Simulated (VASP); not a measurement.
# LiPb (Pm-3m) in VASP: single point with PBEsol

Aim: the single point of LiPb with PBEsol.

All numbers are computed with VASP 6.6.1; they aren't measurements. Logs are shortened: lines on timing, memory, paths and dates and some standing lists are left out, and cuts for length are marked.

## (1) The cell of the first run

It takes space group Pm-3m (No. 221, cubic). Conventional cell: a = 3.510 Å, b = 3.510 Å, c = 3.510 Å, α = 90.00°, β = 90.00°, γ = 90.00°. Li (site symmetry m-3m) has 8 Pb at 3.04 Å and 6 Li at 3.51 Å within 4.0 Å. Pb (site symmetry m-3m) has 8 Li at 3.04 Å and 6 Pb at 3.51 Å within 4.0 Å.

## (2) Single point, PBEsol

Input file INCAR:

```
PREC = Accurate ; ENCUT = 750
EDIFF = 1E-6 ; ISMEAR = -1
SIGMA = 0.1 ; LREAL = False
LASPH = True ; NELM = 120
ALGO = Normal ; ISIF = 2
LWAVE = False ; LCHARG = False
GGA = PS ; NBANDS = 16
GGA_COMPAT = False
```

Input file KPOINTS:

```
Automatic mesh
0
Gamma
  10 10 10
```

Input file POSCAR:

```
LiPb
1.0
    3.5095079216      0.0000000000      0.0000000000
    0.0000000000      3.5095079216      0.0000000000
    0.0000000000      0.0000000000      3.5095079216
Li Pb
1 1
Direct
    0.5000000000      0.5000000000      0.5000000000
    0.0000000000      0.0000000000      0.0000000000
```

Potentials or basis: VASP PAW PBE potentials, release 64 (Li_sv, Pb_d).

Launch:

```sh
$ cat potpaw_PBE.64/Li_sv/POTCAR potpaw_PBE.64/Pb_d/POTCAR > POTCAR
$ mpirun -np 1 vasp_std > vasp.out
```

OUTCAR:

```text
PREC = Accurate
   ENCUT = 750
   EDIFF = 1E-6
   ISMEAR = -1
   LREAL = False
   LASPH = True
   NELM = 120
   ISIF = 2
   GGA = PS

 ion  position               nearest neighbor table
   1  0.500  0.500  0.500-   2 3.04   2 3.04   2 3.04   2 3.04   2 3.04   2 3.04   2 3.04   2 3.04

   2  0.000  0.000  0.000-   1 3.04   1 3.04   1 3.04   1 3.04   1 3.04   1 3.04   1 3.04   1 3.04

  LATTYP: Found a simple cubic cell.
 ALAT       =     3.5095079216

  Lattice vectors:

 A1 = (   3.5095079216,   0.0000000000,   0.0000000000)
 A2 = (   0.0000000000,   3.5095079216,   0.0000000000)
 A3 = (   0.0000000000,   0.0000000000,   3.5095079216)

Analysis of symmetry for initial positions (statically):
=====================================================================
 Subroutine PRICEL returns:
 Original cell was already a primitive cell.

 Routine SETGRP: Setting up the symmetry group for a
 simple cubic supercell.

 Subroutine GETGRP returns: Found 48 space group operations
 (whereof 48 operations were pure point group operations)
 out of a pool of 48 trial point group operations.

The static configuration has the point symmetry O_h .

Analysis of symmetry for dynamics (positions and initial velocities):
=====================================================================
 Subroutine PRICEL returns:
 Original cell was already a primitive cell.

 Routine SETGRP: Setting up the symmetry group for a
 simple cubic supercell.

 Subroutine GETGRP returns: Found 48 space group operations
 (whereof 48 operations were pure point group operations)
 out of a pool of 48 trial point group operations.

The dynamic configuration has the point symmetry O_h .

 Subroutine INISYM returns: Found 48 space group operations
 (whereof 48 operations are pure point group operations),
 and found     1 'primitive' translations

----------------------------------------------------------------------------------------

                                     Primitive cell

  volume of cell :      43.2254

  direct lattice vectors                    reciprocal lattice vectors
     3.509507922  0.000000000  0.000000000     0.284940232  0.000000000  0.000000000
     0.000000000  3.509507922  0.000000000     0.000000000  0.284940232  0.000000000
     0.000000000  0.000000000  3.509507922     0.000000000  0.000000000  0.284940232

  length of vectors
     3.509507922  3.509507922  3.509507922     0.284940232  0.284940232  0.284940232

  position of ions in fractional coordinates (direct lattice)
     0.500000000  0.500000000  0.500000000
     0.000000000  0.000000000  0.000000000

  ion indices of the primitive-cell ions
   primitive index   ion index
                 1           1
                 2           2

----------------------------------------------------------------------------------------

 KPOINTS: Automatic mesh

Automatic generation of k-mesh.
 Grid dimensions read from file:
 generate k-points for:   10   10   10

 Generating k-lattice:

  Cartesian coordinates                     Fractional coordinates (reciprocal lattice)
     0.028494023  0.000000000  0.000000000     0.100000000  0.000000000  0.000000000
     0.000000000  0.028494023  0.000000000     0.000000000  0.100000000  0.000000000
     0.000000000  0.000000000  0.028494023     0.000000000  0.000000000  0.100000000

  Length of vectors
     0.028494023  0.028494023  0.028494023

  Shift w.r.t. Gamma in fractional coordinates (k-lattice)
     0.000000000  0.000000000  0.000000000

 Subroutine IBZKPT returns following result:
 ===========================================

 Found     56 irreducible k-points:

 Following reciprocal coordinates:
            Coordinates               Weight
  0.000000  0.000000  0.000000      1.000000
  0.100000  0.000000  0.000000      6.000000
  0.200000  0.000000  0.000000      6.000000
  0.300000  0.000000  0.000000      6.000000
  0.400000  0.000000  0.000000      6.000000
  0.500000  0.000000  0.000000      3.000000
[... 16 lines left out ...]
  0.200000  0.100000  0.100000     24.000000
  0.300000  0.100000  0.100000     24.000000
 [... further k-points ...]
   k-points           NKPTS =     56   k-points in BZ     NKDIM =     56   number of bands    NBANDS=     16
   number of dos      NEDOS =    301   number of ions     NIONS =      2
   total plane-waves  NPLWV =  32768
   dimension x,y,z NGX =    32 NGY =   32 NGZ =   32
   dimension x,y,z NGXF=    64 NGYF=   64 NGZF=   64
   ions per type =               1   1
   NGX,Y,Z   is equivalent  to a cutoff of  15.16, 15.16, 15.16 a.u.
   NGXF,Y,Z  is equivalent  to a cutoff of  30.32, 30.32, 30.32 a.u.
 SYSTEM =  unknown system
   PREC   = accura    normal or accurate (medium, high low for compatibility)
   ISTART =      0    job   : 0-new  1-cont  2-samecut
   ICHARG =      2    charge: 1-file 2-atom 10-const
   ISPIN  =      1    spin polarized calculation?
   LNONCOLLINEAR =      F non collinear calculations
   LSORBIT =      F    spin-orbit coupling
   LASPH  =      T    aspherical Exc in radial PAW
   ENCUT  =  750.0 eV  55.12 Ry    7.42 a.u.   7.84  7.84  7.84*2*pi/ulx,y,z
   NELM   =    120;   NELMIN=  2; NELMDL= -5     # of ELM steps
   EDIFF  = 0.1E-05   stopping-criterion for ELM
   LREAL  =      F    real-space projection
   EDIFFG = 0.1E-04   stopping-criterion for IOM
   NSW    =      0    number of steps for IOM
   IBRION =     -1    ionic relax: 0-MD 1-quasi-New 2-CG
   NFREE  =      0    steps in history (QN), initial steepest desc. (CG)
   ISIF   =      2    stress and relaxation
   ISYM   =      2    0-nonsym 1-usesym 2-fastsym
   POTIM  = 0.5000    time-step for ionic-motion
   TEBEG  =    0.0;   TEEND  =   0.0 temperature during run
   PSTRESS=    0.0 pullay stress
   NELECT =      17.0000    total number of electrons
   NUPDOWN=      -1.0000    fix difference up-down
   EMIN   =  10.00;   EMAX   =-10.00  energy-range for DOS
   EFERMI =   0.00;   METHOD = LEGACY
   ISMEAR =    -1;   SIGMA  =   0.10  broadening in eV -4-tet -1-fermi 0-gaus
   EFERMI_NEDOS =   21; number of points for ismear=-14 and -15
   IALGO  =     38    algorithm
   IMIX   =      4    mixing-type and parameters
     AMIX     =   0.40;   BMIX     =  1.00
     AMIX_MAG =   1.60;   BMIX_MAG =  1.00
  volume/ion in A,a.u.               =      21.61       145.85
  Fermi-wavevector in a.u.,A,eV,Ry     =   1.199439  2.266611 19.574082  1.438654
  Thomas-Fermi vector in A             =   2.335302
   LORBIT       =      0    0 simple, 1 ext, 2 COOP (PROOUT), +10 PAW based schemes
   GGA     = PS    functional components
   LHFCALC =     F    Hartree Fock is set to
   AEXX    =    0.0000 exact exchange contribution
   IVDW    =     0    specifies the selected vdW correction
   LEPSILON=     F    determine dielectric tensor
   LRPA    =     F    only Hartree local field effects (RPA)
 non-spin polarized calculation
  energy-cutoff  :      750.00
  volume of cell :       43.23
 maximum number of plane-waves:      2040
 NGX is ok and might be reduce to    32
   NGX = 15   NGY = 15   NGZ = 15

 number of electron      16.9999999 magnetization

 Free energy of the ion-electron system (eV)
  ---------------------------------------------------
  ext. energy  EPLUGINS =         0.00000000
  ---------------------------------------------------
  free energy    TOTEN  =        -6.57138885 eV

  energy without entropy =       -6.55254421  energy(sigma->0) =       -6.56196653

 E-fermi :   5.6082     XC(G=0):  -9.6731

 val. band max:        5.5907322387   @ k =   0.2000   0.2000   0.0000
 cond. band min:       5.6107760222   @ k =   0.5000   0.3000   0.3000
 fundamental gap:      0.0200437835
 Fermi energy:         5.6081542473

 k-point     1 :       0.0000    0.0000    0.0000
  band No.  band energies     occupation
      1     -40.3350      2.00000
      2     -11.2090      2.00000
      3     -11.2090      2.00000
      4     -10.9423      2.00000
      5     -10.9423      2.00000
      6     -10.9423      2.00000
[... 8 lines left out ...]
     15      18.6258      0.00000
     16      18.6258      0.00000

 k-point     2 :       0.1000    0.0000    0.0000
  band No.  band energies     occupation
      1     -40.3348      2.00000
      2     -11.2075      2.00000
      3     -11.1865      2.00000
      4     -10.9505      2.00000
      5     -10.9505      2.00000
      6     -10.9416      2.00000
[... 8 lines left out ...]
     15      18.0306      0.00000
     16      18.2052      0.00000

 k-point     3 :       0.2000    0.0000    0.0000
  band No.  band energies     occupation
      1     -40.3345      2.00000
      2     -11.2035      2.00000
      3     -11.1278      2.00000
      4     -10.9716      2.00000
      5     -10.9716      2.00000
      6     -10.9398      2.00000
[... 8 lines left out ...]
     15      16.6022      0.00000
     16      17.4635      0.00000

 k-point     4 :       0.3000    0.0000    0.0000
  band No.  band energies     occupation
      1     -40.3340      2.00000
      2     -11.1985      2.00000
      3     -11.0559      2.00000
      4     -10.9976      2.00000
      5     -10.9976      2.00000
      6     -10.9375      2.00000
[... 8 lines left out ...]
     15      16.0967      0.00000
     16      16.9256      0.00000
[... 324 lines left out ...]
 k-point    22 :       0.1000    0.1000    0.1000
  band No.  band energies     occupation
      1     -40.3346      2.00000
      2     -11.1726      2.00000
      3     -11.1726      2.00000
      4     -10.9589      2.00000
      5     -10.9576      2.00000
      6     -10.9576      2.00000
[... 8 lines left out ...]
     15      17.0193      0.00000
     16      17.0193      0.00000

 k-point    23 :       0.2000    0.1000    0.1000
  band No.  band energies     occupation
      1     -40.3342      2.00000
      2     -11.1688      2.00000
      3     -11.1128      2.00000
      4     -10.9801      2.00000
      5     -10.9794      2.00000
      6     -10.9559      2.00000
[... 8 lines left out ...]
     15      16.0104      0.00000
     16      16.8568      0.00000

 k-point    24 :       0.3000    0.1000    0.1000
  band No.  band energies     occupation
      1     -40.3338      2.00000
      2     -11.1640      2.00000
      3     -11.0395      2.00000
      4     -11.0066      2.00000
      5     -11.0062      2.00000
      6     -10.9534      2.00000
[... 8 lines left out ...]
     15      16.5051      0.00000
     16      18.4666      0.00000

 [... further k-points ...]

------------------------ aborting loop because EDIFF is reached ----------------------------------------

  FORCE on cell =-STRESS in cart. coord.  units (eV):
  Direction    XX          YY          ZZ          XY          YZ          ZX
  --------------------------------------------------------------------------------------
  -------------------------------------------------------------------------------------
  Total       -0.0150978     -0.0150978     -0.0150978     -0.0000000     -0.0000000      0.0000000
  in kB       -0.5596097     -0.5596097     -0.5596097     -0.0000000     -0.0000000      0.0000000
  external PRESSURE =      -0.5596097 kB  Pullay stress =       0.0000000 kB

 VOLUME and BASIS-vectors are now :
 -----------------------------------------------------------------------------
  energy-cutoff  :      750.00
  volume of cell :       43.23
      direct lattice vectors                 reciprocal lattice vectors
     3.509507922  0.000000000  0.000000000     0.284940232  0.000000000  0.000000000
     0.000000000  3.509507922  0.000000000     0.000000000  0.284940232  0.000000000
     0.000000000  0.000000000  3.509507922     0.000000000  0.000000000  0.284940232

 POSITION                                       TOTAL-FORCE (eV/Angst)
 -----------------------------------------------------------------------------------
      1.75475      1.75475      1.75475         0.000000      0.000000      0.000000
      0.00000      0.00000      0.00000         0.000000      0.000000      0.000000
 -----------------------------------------------------------------------------------
    total drift:                                0.000000      0.000000      0.000000

  FREE ENERGIE OF THE ION-ELECTRON SYSTEM (eV)
  ---------------------------------------------------
  free  energy   TOTEN  =        -6.5713888497 eV

  energy  without entropy=       -6.5525442101  energy(sigma->0) =       -6.56196653
```

It took 36 s on 1 thread of Intel Xeon 8481C, shared host; peak memory 0.22 GiB.

Results:

| Item | Value |
| --- | --- |
| Free energy | -6.5714 eV |
| Pressure | -0.1 GPa |
| Band gap on the k mesh | zero (an odd number of electrons rules out a gap without spin polarisation) |

Caveat: the PAW data sets were made with another functional, which shifts forces and pressure a little; spin-orbit coupling is left out, which moves the levels of the heavy elements.

The gap in the log of VASP goes by the Fermi energy; the results here count the filled bands.